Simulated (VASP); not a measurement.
# A single sheet of MoS2: what the settings do to the work function, part 2 of 4

Wanted: the error that each setting leaves in the work function or ionisation potential of a single sheet of MoS2.

VASP 6.6.1, plane waves and PAW; the level of theory is named at each step.

So far, highest filled level below the vacuum (eV): step 2 (the base run) 5.92; step 3 (another mesh, mesh points along a 3, k-mesh 3×3×1) 5.88.

## Step 4: Another mesh, mesh points along a 6, k-mesh 6×6×1

Level of this step: PBE, no spin polarisation; plane waves and PAW (S, Mo) (VASP).

File INCAR:

```
SYSTEM = MoS2
PREC = Normal
ENCUT = 350
EDIFF = 1E-06
NELM = 120
ISMEAR = 0
SIGMA = 0.05
LREAL = .FALSE.
ALGO = Normal
GGA = PE
NBANDS = 15
LASPH = .TRUE.
LORBIT = 11
LWAVE = .FALSE.
LCHARG = .FALSE.
KPAR = 4
IDIPOL = 3
LDIPOL = .TRUE.
DIPOL = 0.5 0.5 0.5
LVHAR = .TRUE.
LVACPOTAV = .TRUE.
```

File POSCAR:

```
MoS2
1.0
    3.1600000000      0.0000000000      0.0000000000
   -1.5800000000      2.7366402760      0.0000000000
    0.0000000000      0.0000000000     18.0811500000
S Mo
2 1
Direct
    0.0000000000      0.0000000000      0.5852033750
    0.0000000000      0.0000000000      0.4147966250
    0.6666666670      0.3333333330      0.4998299330
```

File KPOINTS:

```
Automatic mesh
0
Gamma
6 6 1
0 0 0
```

Potentials, in the order of the species: S and Mo (PBE family, release 64).

Started as:

```bash
> mpirun -np 4 vasp_std
```

Log:

```text
[... set-up lines as in an earlier step ...]
 entering main loop
       N       E                     dE             d eps       ncg     rms          rms(c)
DAV:   1     0.102075110803E+03    0.10208E+03   -0.53106E+03   210   0.663E+02
DAV:   2    -0.135928695336E+02   -0.11567E+03   -0.10948E+03   343   0.165E+02
DAV:   3    -0.231300398447E+02   -0.95372E+01   -0.94112E+01   273   0.562E+01
DAV:   4    -0.232961715689E+02   -0.16613E+00   -0.16594E+00   259   0.892E+00
[...]
DAV:  20    -0.217722708080E+02   -0.24185E-04   -0.17853E-06   214   0.502E-03    0.299E-03
DAV:  21    -0.217722759592E+02   -0.51512E-05   -0.28267E-07   203   0.303E-03    0.876E-04
DAV:  22    -0.217722768000E+02   -0.84082E-06   -0.63760E-08   196   0.127E-03
 [... a notice as in an earlier step ...]

   1 F= -.21772277E+02 E0= -.21772277E+02  d E =-.393331E-17
```

Elapsed: 5.4 s, on 4 MPI ranks of AMD EPYC 7R43, shared host; peak memory 0.45 GiB.

From OUTCAR (step 4):

```text
  Total        1.3002772      1.3002772      1.8609057      0.0000000      0.0000000      0.0000000
  in kB       13.3234192     13.3234192     19.0679541      0.0000000      0.0000000      0.0000000
  external PRESSURE =      15.2382641 kB  Pullay stress =       0.0000000 kB

 POSITION                                       TOTAL-FORCE (eV/Angst)
 -----------------------------------------------------------------------------------
      0.00000      0.00000     10.58115        -0.000000      0.000000      0.576651
      0.00000      0.00000      7.50000         0.000000     -0.000000     -0.677795
      1.58000      0.91221      9.03750         0.000000      0.000000      0.101144
 -----------------------------------------------------------------------------------
    total drift:                                0.000007     -0.000004      0.000048

  FREE ENERGIE OF THE ION-ELECTRON SYSTEM (eV)
  ---------------------------------------------------
  free  energy   TOTEN  =       -21.7722768000 eV

  energy  without entropy=      -21.7722768000  energy(sigma->0) =      -21.77227680

[... 1 part as in an earlier step ...]

[... 2 further parts left out ...]
[key lines of the parts left out:]
E-fermi :  -1.8445
```

Against the base run its depth below the vacuum changes by -0.00 eV and the energy by +0.5 meV an atom.

## Step 5: Another mesh, mesh points along a 12, k-mesh 12×12×1

INCAR is that of step 4.

POSCAR is that of step 4.

File KPOINTS:

```
Automatic mesh
0
Gamma
12 12 1
0 0 0
```

Started as:

```bash
> mpirun -np 4 vasp_std
```

Log:

```text
[... set-up lines as in an earlier step ...]
 entering main loop
       N       E                     dE             d eps       ncg     rms          rms(c)
DAV:   1     0.104908232514E+03    0.10491E+03   -0.54906E+03   570   0.674E+02
DAV:   2    -0.133789387034E+02   -0.11829E+03   -0.11074E+03   880   0.167E+02
DAV:   3    -0.231124871512E+02   -0.97335E+01   -0.96002E+01   801   0.572E+01
DAV:   4    -0.232981122373E+02   -0.18563E+00   -0.18510E+00   703   0.935E+00
[...]
DAV:  20    -0.217736681400E+02   -0.18858E-04   -0.12502E-06   630   0.397E-03    0.308E-03
DAV:  21    -0.217736729419E+02   -0.48018E-05   -0.28585E-07   537   0.317E-03    0.100E-03
DAV:  22    -0.217736735700E+02   -0.62813E-06   -0.47378E-08   586   0.126E-03
 [... a notice as in an earlier step ...]

   1 F= -.21773674E+02 E0= -.21773674E+02  d E =-.187325E-12
```

Wall time 8 s (4 MPI ranks); peak memory 0.48 GiB; 29 s of CPU time.

OUTCAR, selected parts (step 5):

```text
  Total        1.3021943      1.3021943      1.8463079      0.0000000      0.0000000      0.0000000
  in kB       13.3430626     13.3430626     18.9183766      0.0000000      0.0000000      0.0000000
  external PRESSURE =      15.2015006 kB  Pullay stress =       0.0000000 kB

 POSITION                                       TOTAL-FORCE (eV/Angst)
 -----------------------------------------------------------------------------------
      0.00000      0.00000     10.58115         0.000000      0.000000      0.571803
      0.00000      0.00000      7.50000        -0.000000     -0.000000     -0.673057
      1.58000      0.91221      9.03750         0.000000      0.000000      0.101254
 -----------------------------------------------------------------------------------
    total drift:                                0.000007     -0.000004      0.000058

  FREE ENERGIE OF THE ION-ELECTRON SYSTEM (eV)
  ---------------------------------------------------
  free  energy   TOTEN  =       -21.7736735700 eV

  energy  without entropy=      -21.7736735700  energy(sigma->0) =      -21.77367357

[... 1 part as in an earlier step ...]

[... 2 further parts left out ...]
[key lines of the parts left out:]
E-fermi :  -1.9037
```

Against the base run its depth below the vacuum changes by +0.00 eV and the energy by -0.0 meV an atom.

## Step 6: Comparing the runs

Times are for 4 MPI ranks of AMD EPYC 7R43, shared host. Results by setting:

```csv
no.,mesh points along a,highest filled level below the vacuum (eV),energy at zero smearing (eV),time,memory (GiB)
1,3,5.878,-21.82,3.6 s,0.29
2,6,5.915,-21.77,5.4 s,0.45
3,12,5.916,-21.77,8 s,0.48
```

## Step 7: Another vacuum, vacuum width 5

Too little vacuum lets the faces of neighbouring images overlap, and too much only costs plane waves.

INCAR is that of step 5.

File POSCAR:

```
MoS2
1.0
    3.1600000000      0.0000000000      0.0000000000
   -1.5800000000      2.7366402760      0.0000000000
    0.0000000000      0.0000000000      8.0811500078
S Mo
2 1
Direct
    0.0000000000      0.0000000000      0.6906380902
    0.0000000000      0.0000000000      0.3093619098
    0.6666666670      0.3333333330      0.4996194840
```

File KPOINTS:

```
Automatic mesh
0
Gamma
9 9 1
0 0 0
```

Started as:

```bash
> mpirun -np 4 vasp_std
```

Log:

```text
[... set-up lines as in an earlier step ...]
 entering main loop
       N       E                     dE             d eps       ncg     rms          rms(c)
DAV:   1     0.704131340412E+02    0.70413E+02   -0.62191E+03   360   0.746E+02
DAV:   2    -0.186224171581E+02   -0.89036E+02   -0.84377E+02   496   0.177E+02
DAV:   3    -0.232022585505E+02   -0.45798E+01   -0.45461E+01   451   0.446E+01
DAV:   4    -0.232765048943E+02   -0.74246E-01   -0.74225E-01   465   0.622E+00
DAV:   5    -0.232786570209E+02   -0.21521E-02   -0.21521E-02   465   0.101E+00    0.266E+01
DAV:   6    -0.221093621466E+02    0.11693E+01   -0.44362E+00   423   0.162E+01    0.909E+00
DAV:   7    -0.218898264375E+02    0.21954E+00   -0.17571E+00   445   0.123E+01    0.746E+00
DAV:   8    -0.217419520293E+02    0.14787E+00   -0.25032E-01   430   0.442E+00    0.120E+00
DAV:   9    -0.217421524642E+02   -0.20043E-03   -0.34047E-02   465   0.131E+00    0.491E-01
DAV:  10    -0.217407097319E+02    0.14427E-02   -0.53361E-03   395   0.559E-01    0.155E-01
DAV:  11    -0.217407115100E+02   -0.17781E-05   -0.47793E-04   437   0.204E-01    0.491E-02
DAV:  12    -0.217406852402E+02    0.26270E-04   -0.11984E-04   381   0.653E-02    0.269E-02
DAV:  13    -0.217406520178E+02    0.33222E-04   -0.10462E-04   430   0.589E-02    0.153E-02
DAV:  14    -0.217406507507E+02    0.12672E-05   -0.32777E-06   423   0.150E-02    0.496E-03
DAV:  15    -0.217406506323E+02    0.11839E-06   -0.17158E-06   367   0.875E-03
 -----------------------------------------------------------------------------
|                                                                             |
|           W    W    AA    RRRRR   N    N  II  N    N   GGGG   !!!           |
|           W    W   A  A   R    R  NN   N  II  NN   N  G    G  !!!           |
|           W    W  A    A  R    R  N N  N  II  N N  N  G       !!!           |
|           W WW W  AAAAAA  RRRRR   N  N N  II  N  N N  G  GGG   !            |
|           WW  WW  A    A  R   R   N   NN  II  N   NN  G    G                |
|           W    W  A    A  R    R  N    N  II  N    N   GGGG   !!!           |
|                                                                             |
|     The minimum charge density times volume of the cell along the axis      |
|     of the dipole correction is larger 1E-1, which could mean that your     |
|     workfunction is not accurate as there is no field free region in        |
|     your cell. Please consider either increasing the size of your cell      |
|     along the dipole correction (vacuum dimension) or perhaps               |
|     increasing the precision of your calculation.                           |
|                                                                             |
 -----------------------------------------------------------------------------

 [... a notice as in an earlier step ...]

   1 F= -.21740651E+02 E0= -.21740651E+02  d E =-.358678E-15
 -----------------------------------------------------------------------------
|                                                                             |
|           W    W    AA    RRRRR   N    N  II  N    N   GGGG   !!!           |
|           W    W   A  A   R    R  NN   N  II  NN   N  G    G  !!!           |
|           W    W  A    A  R    R  N N  N  II  N N  N  G       !!!           |
|           W WW W  AAAAAA  RRRRR   N  N N  II  N  N N  G  GGG   !            |
|           WW  WW  A    A  R   R   N   NN  II  N   NN  G    G                |
|           W    W  A    A  R    R  N    N  II  N    N   GGGG   !!!           |
|                                                                             |
|     The minimum charge density times volume of the cell along the axis      |
|     of the dipole correction is larger 1E-1, which could mean that your     |
|     workfunction is not accurate as there is no field free region in        |
|     your cell. Please consider either increasing the size of your cell      |
|     along the dipole correction (vacuum dimension) or perhaps               |
|     increasing the precision of your calculation.                           |
|                                                                             |
 -----------------------------------------------------------------------------

 [... a notice as in an earlier step ...]
```

Elapsed: 3.2 s, on 4 MPI ranks; peak memory 0.4 GiB.

From OUTCAR (step 7):

```text
   ENCUT  =  350.0 eV  25.72 Ry    5.07 a.u.   4.82  4.82 12.33*2*pi/ulx,y,z

   NELECT =      18.0000    total number of electrons

 dipolmoment           0.000000      0.000000     -0.000236 electrons x Angstroem

 E-fermi :   2.7995

 k-point     1 :       0.0000    0.0000    0.0000
  band No.  band energies     occupation
    ...
      5      -0.1673      2.00000
      6       0.9501      2.00000
      7       1.0086      2.00000
      8       1.0086      2.00000
      9       2.4691      2.00000
     10       5.4345      0.00000
     11       5.4346      0.00000
     12       5.7152      0.00000
     13       5.7152      0.00000
     14       8.2071      0.00000
    ...

  Total        1.2047948      1.2047948      2.2463183      0.0000000     -0.0000000      0.0000000
  in kB       27.6214001     27.6214001     51.4996075      0.0000000     -0.0000000      0.0000000
  external PRESSURE =      35.5808026 kB  Pullay stress =       0.0000000 kB

 POSITION                                       TOTAL-FORCE (eV/Angst)
 -----------------------------------------------------------------------------------
      0.00000      0.00000      5.58115         0.000000     -0.000000      0.568813
      0.00000      0.00000      2.50000        -0.000000     -0.000000     -0.671579
      1.58000      0.91221      4.03750        -0.000000      0.000000      0.102766
 -----------------------------------------------------------------------------------
    total drift:                                0.000006     -0.000004     -0.000351

  FREE ENERGIE OF THE ION-ELECTRON SYSTEM (eV)
  ---------------------------------------------------
  free  energy   TOTEN  =       -21.7406506323 eV

  energy  without entropy=      -21.7406506323  energy(sigma->0) =      -21.74065063

[... 2 parts as in an earlier step ...]

[... 14 further parts left out ...]
```

This step gave:

```yaml
electronic_cycles: 15
free_energy_toten: -21.74 eV
fermi_energy: 2.800 eV
dipole_moment: 0, 0, -2.36e-4 e·Å
gap_on_the_k_mesh: 1.716 eV
least_direct_gap_on_the_k_mesh: 1.716 eV
```

Force by atom:

```csv
atom,x (eV/Å),y (eV/Å),z (eV/Å),size
S1,0.000,0.000,0.569,0.569
S2,0.000,0.000,-0.672,0.672
Mo3,0.000,0.000,0.103,0.103
```

The program found no flat vacuum in this gap and printed no vacuum level, so no level below the vacuum can be given.

## Step 8: Another vacuum, vacuum width 8

INCAR is that of step 7.

File POSCAR:

```
MoS2
1.0
    3.1600000000      0.0000000000      0.0000000000
   -1.5800000000      2.7366402760      0.0000000000
    0.0000000000      0.0000000000     11.0811500078
S Mo
2 1
Direct
    0.0000000000      0.0000000000      0.6390266356
    0.0000000000      0.0000000000      0.3609733644
    0.6666666670      0.3333333330      0.4997225011
```

KPOINTS is that of step 7.

Started as:

```bash
> mpirun -np 4 vasp_std
```

Log:

```text
[... set-up lines as in an earlier step ...]
 entering main loop
       N       E                     dE             d eps       ncg     rms          rms(c)
DAV:   1     0.822907947960E+02    0.82291E+02   -0.59655E+03   360   0.712E+02
DAV:   2    -0.161133672823E+02   -0.98404E+02   -0.92740E+02   481   0.178E+02
DAV:   3    -0.231542233722E+02   -0.70409E+01   -0.69194E+01   495   0.520E+01
DAV:   4    -0.233004492762E+02   -0.14623E+00   -0.14614E+00   424   0.835E+00
[...]
DAV:  16    -0.217738070773E+02   -0.25276E-05   -0.36266E-06   437   0.122E-02    0.719E-03
DAV:  17    -0.217738095232E+02   -0.24459E-05   -0.69243E-07   356   0.506E-03    0.280E-03
DAV:  18    -0.217738098145E+02   -0.29128E-06   -0.10503E-07   383   0.189E-03
 [... a notice as in an earlier step ...]

   1 F= -.21773810E+02 E0= -.21773810E+02  d E =-.118186E-10
```

It took 4.4 s on 4 MPI ranks; peak memory 0.44 GiB.

OUTCAR, selected parts (step 8):

```text
  Total        1.2987323      1.2987323      1.8493884      0.0000000      0.0000000      0.0000000
  in kB       21.7140384     21.7140384     30.9206827      0.0000000      0.0000000      0.0000000
  external PRESSURE =      24.7829198 kB  Pullay stress =       0.0000000 kB

 POSITION                                       TOTAL-FORCE (eV/Angst)
 -----------------------------------------------------------------------------------
      0.00000      0.00000      7.08115         0.000000      0.000000      0.571489
      0.00000      0.00000      4.00000         0.000000     -0.000000     -0.672758
      1.58000      0.91221      5.53750        -0.000000     -0.000000      0.101270
 -----------------------------------------------------------------------------------
    total drift:                                0.000006     -0.000004     -0.000096

  FREE ENERGIE OF THE ION-ELECTRON SYSTEM (eV)
  ---------------------------------------------------
  free  energy   TOTEN  =       -21.7738098145 eV

  energy  without entropy=      -21.7738098145  energy(sigma->0) =      -21.77380981

[... 1 part as in an earlier step ...]

[... 2 further parts left out ...]
[key lines of the parts left out:]
E-fermi :   0.4656
```

Against the base run its depth below the vacuum changes by -0.01 eV and the energy by -0.1 meV an atom.

## Step 9: Another vacuum, vacuum width 24

INCAR is that of step 8.

File POSCAR:

```
MoS2
1.0
    3.1600000000      0.0000000000      0.0000000000
   -1.5800000000      2.7366402760      0.0000000000
    0.0000000000      0.0000000000     27.0811500078
S Mo
2 1
Direct
    0.0000000000      0.0000000000      0.5568873554
    0.0000000000      0.0000000000      0.4431126446
    0.6666666670      0.3333333330      0.4998864521
```

KPOINTS is that of step 8.

Started as:

```bash
> mpirun -np 4 vasp_std
```

Log:

```text
[... set-up lines as in an earlier step ...]
 entering main loop
       N       E                     dE             d eps       ncg     rms          rms(c)
DAV:   1     0.119604902056E+03    0.11960E+03   -0.49033E+03   360   0.633E+02
DAV:   2    -0.101956126004E+02   -0.12980E+03   -0.12095E+03   612   0.153E+02
DAV:   3    -0.230572240590E+02   -0.12862E+02   -0.12730E+02   486   0.611E+01
DAV:   4    -0.232987650839E+02   -0.24154E+00   -0.24113E+00   468   0.101E+01
[...]
DAV:  22    -0.217734524674E+02   -0.23065E-05   -0.12381E-07   376   0.194E-03    0.150E-03
DAV:  23    -0.217734546368E+02   -0.21695E-05   -0.98032E-08   355   0.202E-03    0.546E-04
DAV:  24    -0.217734549899E+02   -0.35306E-06   -0.15220E-08   369   0.690E-04
 [... a notice as in an earlier step ...]

   1 F= -.21773455E+02 E0= -.21773455E+02  d E =-.174872E-10
```

The job ended after 8.8 s (4 MPI ranks; peak memory 0.55 GiB; 32 s of CPU time).

OUTCAR, selected parts (step 9):

```text
  Total        1.3029451      1.3029451      1.8479123     -0.0000000      0.0000000      0.0000000
  in kB        8.9138396      8.9138396     12.6421236     -0.0000000      0.0000000      0.0000000
  external PRESSURE =      10.1566009 kB  Pullay stress =       0.0000000 kB

 POSITION                                       TOTAL-FORCE (eV/Angst)
 -----------------------------------------------------------------------------------
      0.00000      0.00000     15.08115        -0.000000      0.000000      0.572439
      0.00000      0.00000     12.00000         0.000000     -0.000000     -0.673692
      1.58000      0.91221     13.53750         0.000000     -0.000000      0.101252
 -----------------------------------------------------------------------------------
    total drift:                                0.000004     -0.000002      0.000024

  FREE ENERGIE OF THE ION-ELECTRON SYSTEM (eV)
  ---------------------------------------------------
  free  energy   TOTEN  =       -21.7734549899 eV

  energy  without entropy=      -21.7734549899  energy(sigma->0) =      -21.77345499

[... 1 part as in an earlier step ...]

[... 2 further parts left out ...]
[key lines of the parts left out:]
E-fermi :  -3.1857
```

Against the base run its depth below the vacuum changes by +0.00 eV and the energy by +0.1 meV an atom.

## Step 10: Comparing the runs

Times are for 4 MPI ranks of AMD EPYC 7R43, shared host. Results by setting:

```csv
no.,vacuum width,electronic cycles,free energy (TOTEN) (eV),pressure (GPa),VBM (eV),CBM (eV),time,memory (GiB)
1,5,15,-21.74,3.558,2.534,4.250,3.2 s,0.4
2,8,18,-21.77,2.478,0.2583,1.935,4.4 s,0.44
3,24,24,-21.77,1.016,-3.391,-1.717,8.8 s,0.55
```

(Part 2 of 4 ends here.)

[Lines on the potential files, build, host, timing and source positions are cut from VASP's logs without a mark.]

[Logs are printed without paths, hosts, clocks, repeated set-up lines and the standing remarks that a program may print on its own settings, such as how far it seeks lower states.]

[Hosts, paths, dates, database ids (printed as entryN), source tags and the programs' standing remarks are cut or masked in the printed files.]

[Runs that stopped without an error message from VASP are left out.]

[In band tables of VASP the shares of atoms and orbitals are scaled to a sum of 1 inside the atoms' spheres.]
